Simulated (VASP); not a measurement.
# GdRh (Pm-3m) in VASP: notebook, part 2 of 2

VASP 6.6.1. The steps go on from the part before.

### Step 4. Single point, r2SCAN, collinear spin, ferromagnetic start (volume scaled by 0.8)

POSCAR

```
GdRh
1.0
    3.1887715287      0.0000000000      0.0000000000
    0.0000000000      3.1887715287      0.0000000000
    0.0000000000      0.0000000000      3.1887715287
Gd Rh
1 1
Direct
    0.0000000000      0.0000000000      0.0000000000
    0.5000000000      0.5000000000      0.5000000000
```

INCAR.step1

```
  PREC = Accurate
  ENCUT = 520
  ISMEAR = -1
  SIGMA = 0.03
  LREAL = False
  LASPH = True
  NELM = 150
  ISPIN = 2
  MAGMOM = 7 0
  LMAXMIX = 6
  NBANDS = 28
  GGA = PE
  ALGO = Normal
  EDIFF = 1E-4
  LWAVE = True
  LCHARG = False
```

INCAR.step2

```
  PREC = Accurate
  ENCUT = 520
  EDIFF = 1E-6
  ISMEAR = -1
  SIGMA = 0.03
  LREAL = False
  LASPH = True
  NELM = 150
  ALGO = Normal
  ISIF = 2
  LWAVE = False
  LCHARG = False
  ISPIN = 2
  MAGMOM = 7 0
  LORBIT = 11
  LMAXMIX = 6
  METAGGA = R2SCAN
  LMIXTAU = True
  NBANDS = 28
  ISTART = 1
```

KPOINTS

```
regular mesh
0
Gamma
  8 8 8
```

Potentials or basis: VASP PAW PBE potentials, release 64 (Gd, Rh_pv).

Command:

```bash
> cat potpaw_PBE.64/Gd/POTCAR potpaw_PBE.64/Rh_pv/POTCAR > POTCAR
> cp INCAR.step1 INCAR
> mpirun -np 1 vasp_std > vasp.out
> cp INCAR.step2 INCAR
> mpirun -np 1 vasp_std > vasp.out
```

OUTCAR:

```text
PREC = Accurate
   ENCUT = 520
   EDIFF = 1E-6
   ISMEAR = -1
   LREAL = False
   LASPH = True
   NELM = 150
   ISIF = 2
   ISPIN = 2
   LORBIT = 11
   METAGGA = R2SCAN
   ISTART = 1

 ion  position               nearest neighbor table
   1  0.000  0.000  0.000-   2 2.76   2 2.76   2 2.76   2 2.76   2 2.76   2 2.76   2 2.76   2 2.76

   2  0.500  0.500  0.500-   1 2.76   1 2.76   1 2.76   1 2.76   1 2.76   1 2.76   1 2.76   1 2.76

  LATTYP: Found a simple cubic cell.
 ALAT       =     3.1887715287

  Lattice vectors:

[... 1704 lines left out ...]

 VOLUME and BASIS-vectors are now :
 -----------------------------------------------------------------------------
  energy-cutoff  :      520.00
  volume of cell :       32.42
      direct lattice vectors                 reciprocal lattice vectors
     3.188771529  0.000000000  0.000000000     0.313600392  0.000000000  0.000000000
     0.000000000  3.188771529  0.000000000     0.000000000  0.313600392  0.000000000
     0.000000000  0.000000000  3.188771529     0.000000000  0.000000000  0.313600392

 POSITION                                       TOTAL-FORCE (eV/Angst)
 -----------------------------------------------------------------------------------
      0.00000      0.00000      0.00000         0.000000      0.000000      0.000000
      1.59439      1.59439      1.59439         0.000000      0.000000      0.000000
 -----------------------------------------------------------------------------------
    total drift:                                0.000000      0.000000     -0.000000

  FREE ENERGIE OF THE ION-ELECTRON SYSTEM (eV)
  ---------------------------------------------------
  free  energy   TOTEN  =       -65.8423352025 eV

  energy  without entropy=      -65.8375988176  energy(sigma->0) =      -65.83996701

 total charge

# of ion       s       p       d       f       tot
--------------------------------------------------
    1        2.100   5.658   0.770   7.002  15.530
    2        0.515   6.203   7.465   0.000  14.182
--------------------------------------------------
tot          2.614  11.861   8.235   7.002  29.712

 magnetization (x)

# of ion       s       p       d       f       tot
--------------------------------------------------
    1        0.011  -0.100   0.132   6.809   6.853
    2       -0.032   0.038  -0.237   0.000  -0.231
--------------------------------------------------
tot         -0.021  -0.062  -0.104   6.809   6.622
```

OUTCAR.step1:

```text
PREC = Accurate
   ENCUT = 520
   ISMEAR = -1
   LREAL = False
   LASPH = True
[... 1731 lines left out ...]
      0.00000      0.00000      0.00000         0.000000      0.000000      0.000000
      1.59439      1.59439      1.59439         0.000000      0.000000      0.000000
 -----------------------------------------------------------------------------------
    total drift:                                0.000000      0.000000     -0.000000

  FREE ENERGIE OF THE ION-ELECTRON SYSTEM (eV)
  ---------------------------------------------------
  free  energy   TOTEN  =       -19.4583642714 eV

  energy  without entropy=      -19.4526298986  energy(sigma->0) =      -19.45549708
```

It took 90 s on 1 thread of Intel Xeon 6975P-C (Granite Rapids), shared host; peak memory 0.2 GiB.

Results:

- Free energy: -65.8423 eV
- Pressure: 42.7 GPa
- Net moment: 7.05 μB per cell
- Site moments: Gd +6.85; Rh -0.23 μB
- Valence electrons inside the program's atomic spheres: Gd 15.53; Rh 14.18

Caveat: the PAW data sets were made with another functional, which shifts forces and pressure a little; spin-orbit coupling is left out, which moves the levels of the heavy elements; without U or exact exchange the f levels are misplaced, which can shift volumes. The state reached can hang on the start; a lower one may exist.

### Step 5. Single point, r2SCAN, collinear spin, ferromagnetic start (volume scaled by 0.8)

POSCAR is that of step 4.

INCAR.step1

```
SYSTEM = GdRh
PREC = Accurate ; ENCUT = 520
ISMEAR = -1 ; SIGMA = 0.03
LREAL = .FALSE. ; LASPH = .TRUE.
NELM = 150 ; ISPIN = 2
MAGMOM = 7 0 ; LMAXMIX = 6
NBANDS = 28 ; GGA = PE
ALGO = Normal ; EDIFF = 1E-4
LWAVE = .TRUE. ; LCHARG = .FALSE.
```

INCAR.step2

```
SYSTEM = GdRh
PREC = Accurate ; ENCUT = 520
EDIFF = 1E-7 ; ISMEAR = -1
SIGMA = 0.03 ; LREAL = .FALSE.
LASPH = .TRUE. ; NELM = 150
ALGO = Normal ; ISIF = 2
LWAVE = .FALSE. ; LCHARG = .FALSE.
ISPIN = 2 ; MAGMOM = 7 0
LORBIT = 11 ; LMAXMIX = 6
METAGGA = R2SCAN ; LMIXTAU = .TRUE.
NBANDS = 28 ; ISTART = 1
```

KPOINTS

```
regular mesh
0
G
  8 8 8
  0 0 0
```

Potentials or basis: VASP PAW PBE potentials, release 64 (Gd, Rh_pv).

Command:

```bash
> cat potpaw_PBE.64/Gd/POTCAR potpaw_PBE.64/Rh_pv/POTCAR > POTCAR
> cp INCAR.step1 INCAR
> mpirun -np 1 vasp_std > vasp.out
> cp INCAR.step2 INCAR
> mpirun -np 1 vasp_std > vasp.out
```

OUTCAR:

```text
SYSTEM = GdRh
   PREC = Accurate
   ENCUT = 520
   EDIFF = 1E-7
   ISMEAR = -1
   LREAL = .FALSE.
   LASPH = .TRUE.
   NELM = 150
   ISIF = 2
   ISPIN = 2
   LORBIT = 11
   METAGGA = R2SCAN
   ISTART = 1

 ion  position               nearest neighbor table
   1  0.000  0.000  0.000-   2 2.76   2 2.76   2 2.76   2 2.76   2 2.76   2 2.76   2 2.76   2 2.76

   2  0.500  0.500  0.500-   1 2.76   1 2.76   1 2.76   1 2.76   1 2.76   1 2.76   1 2.76   1 2.76

  LATTYP: Found a simple cubic cell.
 ALAT       =     3.1887715287

  Lattice vectors:

 A1 = (   3.1887715287,   0.0000000000,   0.0000000000)
 A2 = (   0.0000000000,   3.1887715287,   0.0000000000)
 A3 = (   0.0000000000,   0.0000000000,   3.1887715287)

Analysis of symmetry for initial positions (statically):
=====================================================================
 Subroutine PRICEL returns:
[... 948 lines left out ...]
      5     -11.2321      1.00000
      6     -11.2321      1.00000
[... 733 lines left out ...]
     27      22.9706      0.00000
     28      23.7289      0.00000

 [... further k-points ...]

------------------------ aborting loop because EDIFF is reached ----------------------------------------

  FORCE on cell =-STRESS in cart. coord.  units (eV):
  Direction    XX          YY          ZZ          XY          YZ          ZX
  --------------------------------------------------------------------------------------
  -------------------------------------------------------------------------------------
  Total        8.6408173      8.6408173      8.6408173      0.0000000      0.0000000     -0.0000000
  in kB      426.9678673    426.9678673    426.9678673      0.0000000      0.0000000     -0.0000000
  external PRESSURE =     426.9678673 kB  Pullay stress =       0.0000000 kB

 VOLUME and BASIS-vectors are now :
 -----------------------------------------------------------------------------
  energy-cutoff  :      520.00
  volume of cell :       32.42
      direct lattice vectors                 reciprocal lattice vectors
     3.188771529  0.000000000  0.000000000     0.313600392  0.000000000  0.000000000
     0.000000000  3.188771529  0.000000000     0.000000000  0.313600392  0.000000000
     0.000000000  0.000000000  3.188771529     0.000000000  0.000000000  0.313600392

 POSITION                                       TOTAL-FORCE (eV/Angst)
 -----------------------------------------------------------------------------------
      0.00000      0.00000      0.00000         0.000000      0.000000      0.000000
      1.59439      1.59439      1.59439         0.000000      0.000000      0.000000
 -----------------------------------------------------------------------------------
    total drift:                                0.000000      0.000000     -0.000000

  FREE ENERGIE OF THE ION-ELECTRON SYSTEM (eV)
  ---------------------------------------------------
  free  energy   TOTEN  =       -65.8423355050 eV

  energy  without entropy=      -65.8376038158  energy(sigma->0) =      -65.83996966

 total charge

# of ion       s       p       d       f       tot
--------------------------------------------------
    1        2.100   5.658   0.770   7.002  15.530
    2        0.515   6.203   7.465   0.000  14.182
--------------------------------------------------
tot          2.614  11.861   8.235   7.002  29.712

 magnetization (x)

# of ion       s       p       d       f       tot
--------------------------------------------------
    1        0.011  -0.100   0.132   6.809   6.853
    2       -0.032   0.038  -0.237   0.000  -0.232
--------------------------------------------------
tot         -0.021  -0.062  -0.105   6.809   6.621
```

Wall time 100 s (1 thread of Intel Xeon 6975P-C (Granite Rapids), shared host); peak memory 0.21 GiB.

What came out:

```yaml
Free_energy: -65.8423 eV
Pressure: 42.7 GPa
Net_moment: 7.04 μB per cell
Site_moments: Gd +6.85; Rh -0.23 μB
Valence_electrons_inside_the_program's_atomic_spheres: Gd 15.53; Rh 14.18
```

Caveat: the PAW data sets were made with another functional, which shifts forces and pressure a little; spin-orbit coupling is left out, which moves the levels of the heavy elements; without U or exact exchange the f levels are misplaced, which can shift volumes. The state reached can hang on the start; a lower one may exist.

### Step 6. Single point, r2SCAN, collinear spin, ferromagnetic start (volume scaled by 0.86)

POSCAR

```
GdRh
1.0
    3.2665769394      0.0000000000      0.0000000000
    0.0000000000      3.2665769394      0.0000000000
    0.0000000000      0.0000000000      3.2665769394
Gd Rh
1 1
Direct
    0.0000000000      0.0000000000      0.0000000000
    0.5000000000      0.5000000000      0.5000000000
```

INCAR.step1

```
SYSTEM = GdRh
PREC = Accurate
ENCUT = 520
ISMEAR = -1
SIGMA = 0.03
LREAL = .False.
LASPH = .True.
NELM = 150
ISPIN = 2
MAGMOM = 7 0
LMAXMIX = 6
NBANDS = 28
GGA = PE
ALGO = Normal
EDIFF = 1E-4
LWAVE = .True.
LCHARG = .False.
```

INCAR.step2

```
SYSTEM = GdRh
PREC = Accurate
ENCUT = 520
EDIFF = 1E-6
ISMEAR = -1
SIGMA = 0.03
LREAL = .False.
LASPH = .True.
NELM = 150
ALGO = Normal
ISIF = 2
LWAVE = .False.
LCHARG = .True.
ISPIN = 2
MAGMOM = 7 0
LORBIT = 11
LMAXMIX = 6
METAGGA = R2SCAN
LMIXTAU = .True.
LELF = .True.
LVHAR = .True.
NBANDS = 28
ISTART = 1
```

KPOINTS

```
Automatic mesh
0
Gamma
  8 8 8
  0 0 0
```

Potentials or basis: VASP PAW PBE potentials, release 64 (Gd, Rh_pv).

Command:

```bash
> cat potpaw_PBE.64/Gd/POTCAR potpaw_PBE.64/Rh_pv/POTCAR > POTCAR
> cp INCAR.step1 INCAR
> mpirun -np 1 vasp_std > vasp.out
> cp INCAR.step2 INCAR
> mpirun -np 1 vasp_std > vasp.out
```

OUTCAR:

```text
SYSTEM = GdRh
   PREC = Accurate
   ENCUT = 520
   EDIFF = 1E-6
   ISMEAR = -1
   LREAL = .False.
   LASPH = .True.
   NELM = 150
   ISIF = 2
   ISPIN = 2
   LORBIT = 11
   METAGGA = R2SCAN
   ISTART = 1

 ion  position               nearest neighbor table
   1  0.000  0.000  0.000-   2 2.83   2 2.83   2 2.83   2 2.83   2 2.83   2 2.83   2 2.83   2 2.83

   2  0.500  0.500  0.500-   1 2.83   1 2.83   1 2.83   1 2.83   1 2.83   1 2.83   1 2.83   1 2.83

  LATTYP: Found a simple cubic cell.
 ALAT       =     3.2665769394
[... 1706 lines left out ...]

 VOLUME and BASIS-vectors are now :
 -----------------------------------------------------------------------------
  energy-cutoff  :      520.00
  volume of cell :       34.86
      direct lattice vectors                 reciprocal lattice vectors
     3.266576939  0.000000000  0.000000000     0.306130858  0.000000000  0.000000000
     0.000000000  3.266576939  0.000000000     0.000000000  0.306130858  0.000000000
     0.000000000  0.000000000  3.266576939     0.000000000  0.000000000  0.306130858

 POSITION                                       TOTAL-FORCE (eV/Angst)
 -----------------------------------------------------------------------------------
      0.00000      0.00000      0.00000         0.000000      0.000000      0.000000
      1.63329      1.63329      1.63329         0.000000      0.000000      0.000000
 -----------------------------------------------------------------------------------
    total drift:                                0.000000      0.000000     -0.000000

  FREE ENERGIE OF THE ION-ELECTRON SYSTEM (eV)
  ---------------------------------------------------
  free  energy   TOTEN  =       -66.3543321689 eV

  energy  without entropy=      -66.3509842221  energy(sigma->0) =      -66.35265820

 total charge

# of ion       s       p       d       f       tot
--------------------------------------------------
    1        2.090   5.653   0.695   6.992  15.429
    2        0.493   6.180   7.405   0.000  14.077
--------------------------------------------------
tot          2.584  11.832   8.099   6.992  29.506

 magnetization (x)

# of ion       s       p       d       f       tot
--------------------------------------------------
    1        0.009  -0.104   0.118   6.825   6.848
    2       -0.038   0.036  -0.303   0.000  -0.305
--------------------------------------------------
tot         -0.029  -0.068  -0.185   6.825   6.542
```

OSZICAR.step1:

```text
N       E                     dE             d eps       ncg     rms          rms(c)
DAV:   1     0.229030607624E+03    0.22903E+03   -0.14814E+04  5876   0.631E+03
DAV:   2     0.725908597108E+01   -0.22177E+03   -0.19225E+03  5552   0.635E+02
[... 10 lines left out ...]
DAV:  13    -0.200154852764E+02   -0.18452E-02   -0.11467E-03  6548   0.170E+00    0.149E+01
DAV:  14    -0.200036413412E+02    0.11844E-01   -0.68234E-03  5320   0.578E+00    0.114E+01
DAV:  15    -0.199842794032E+02    0.19362E-01   -0.63682E-02  4788   0.173E+01    0.684E+00
DAV:  16    -0.199850283758E+02   -0.74897E-03   -0.97778E-03  6972   0.135E+00    0.674E+00
DAV:  17    -0.199851775732E+02   -0.14920E-03   -0.43412E-04  5572   0.476E-01    0.669E+00
DAV:  18    -0.199853448819E+02   -0.16731E-03   -0.53653E-04  4956   0.120E+00    0.623E+00
DAV:  19    -0.199853292186E+02    0.15663E-04   -0.67985E-04  5152   0.157E+00
   1 F= -.19985329E+02 E0= -.19981826E+02  d E =-.700595E-02  mag=     6.9525
```

Run time: 87 s. Hardware: 1 thread of Intel Xeon 6975P-C (Granite Rapids), shared host; peak memory 0.2 GiB.

What came out:

```yaml
Free_energy: -66.3543 eV
Pressure: 25.4 GPa
Band_gap_on_the_k_mesh: zero (filled and empty bands overlap)
Net_moment: 6.98 μB per cell
Site_moments: Gd +6.85; Rh -0.30 μB
Valence_electrons_inside_the_program's_atomic_spheres: Gd 15.43; Rh 14.08
```

Levels at points of the mesh, in eV from the Fermi level:
Spin up:
```csv
k point,band 17,band 18,band 19,band 20,band 21,band 22,band 23,band 24
"(0.00, 0.00, 0.00)",-4.73,-2.27,-2.27,-2.27,2.24,2.24,6.96,6.96
"(0.50, 0.00, 0.00)",-3.10,-2.06,-2.06,-1.54,-0.55,1.02,2.08,2.08
"(0.50, 0.50, 0.00)",-3.59,-3.59,-0.65,0.27,2.63,2.63,3.01,6.26
"(0.50, 0.50, 0.50)",-2.77,-2.05,-2.05,-2.05,-0.59,-0.59,6.38,8.19
```
Spin down:
| k point | band 10 | band 11 | band 12 | band 13 | band 14 | band 15 | band 16 | band 17 |
| --- | --- | --- | --- | --- | --- | --- | --- | --- |
| (0.00, 0.00, 0.00) | -5.14 | -2.38 | -2.38 | -2.38 | 2.16 | 2.16 | 2.16 | 2.22 |
| (0.50, 0.00, 0.00) | -2.47 | -2.47 | -2.18 | -2.10 | 0.59 | 0.65 | 2.43 | 2.43 |
| (0.50, 0.50, 0.00) | -3.56 | -3.56 | -1.18 | 0.15 | 1.69 | 1.69 | 2.19 | 2.21 |
| (0.50, 0.50, 0.50) | -2.65 | -1.36 | -1.36 | -1.36 | -1.12 | -1.12 | 1.55 | 2.23 |

Caveat: the PAW data sets were made with another functional, which shifts forces and pressure a little; spin-orbit coupling is left out, which moves the levels of the heavy elements; without U or exact exchange the f levels are misplaced, which can shift volumes.

### Step 7. Overview

```csv
cell,gap on the mesh (eV),pressure (GPa),moment (μB)
"a = 2.991 Å, 2 atoms",none,114.8,6.94
"a = 3.107 Å, 2 atoms",none,67.3,7.02
"a = 3.189 Å, 2 atoms",none,42.7,7.04
"a = 3.267 Å, 2 atoms",none,25.4,6.98
```

Alike in all rows: task single point; level r2SCAN; potentials or basis VASP PAW PBE potentials, release 64 (Gd, Rh_pv); spin collinear, ferromagnetic start; k mesh 8 × 8 × 8; cutoff (eV) 520; smearing fermi-dirac 0.03 eV.

Caveats: the PAW data sets were made with another functional, which shifts forces and pressure a little; spin-orbit coupling is left out, which moves the levels of the heavy elements; without U or exact exchange the f levels are misplaced, which can shift volumes.

Absolute energies hang on the potentials; compare differences alone.
